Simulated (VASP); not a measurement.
A run of VASP 6.6.1:

File INCAR:

```
SYSTEM = EuAl2Si2
  ALGO = Normal
  EDIFF = 1E-6
  ENCUT = 520
  GGA = PE
  ISIF = 2
  ISMEAR = -1
  ISPIN = 2
  LASPH = .TRUE.
  LCHARG = .FALSE.
  LMAXMIX = 6
  LORBIT = 11
  LREAL = .FALSE.
  LWAVE = .FALSE.
  MAGMOM = 8.5 0 0 0 0
  NELM = 150
  PREC = Accurate
  SIGMA = 0.05
```

The input KPOINTS:

```
k-points
0
G
  7 7 4
  0 0 0
```

POSCAR

```
EuAl2Si2
1.0
    4.1810000000      0.0000000000      0.0000000000
   -2.0905000000      3.6208522132      0.0000000000
    0.0000000000      0.0000000000      7.2590000000
Eu Si Al
1 2 2
Direct
    0.0000000000      0.0000000000      0.0000000000
    0.6666666667      0.3333333333      0.7383000000
    0.3333333333      0.6666666667      0.2617000000
    0.6666666667      0.3333333333      0.3702000000
    0.3333333333      0.6666666667      0.6298000000
```

Potentials or basis: VASP PAW PBE potentials, release 64 (Eu, Si, Al).

Run with:

```bash
$ cat potpaw_PBE.64/Eu/POTCAR potpaw_PBE.64/Si/POTCAR potpaw_PBE.64/Al/POTCAR > POTCAR
$ mpirun -np 1 vasp_std > vasp.out
```

Hardware: 1 thread of Intel(R) Xeon(R) Platinum 8488C (Sapphire Rapids), with other jobs on the host.

Q: How long does it take, and how much memory?

A: Wall time 2.3 min on 1 thread of Intel(R) Xeon(R) Platinum 8488C (Sapphire Rapids), with other jobs on the host, peak memory 0.35 GiB. Counts: scf iterations 18, k points 28.
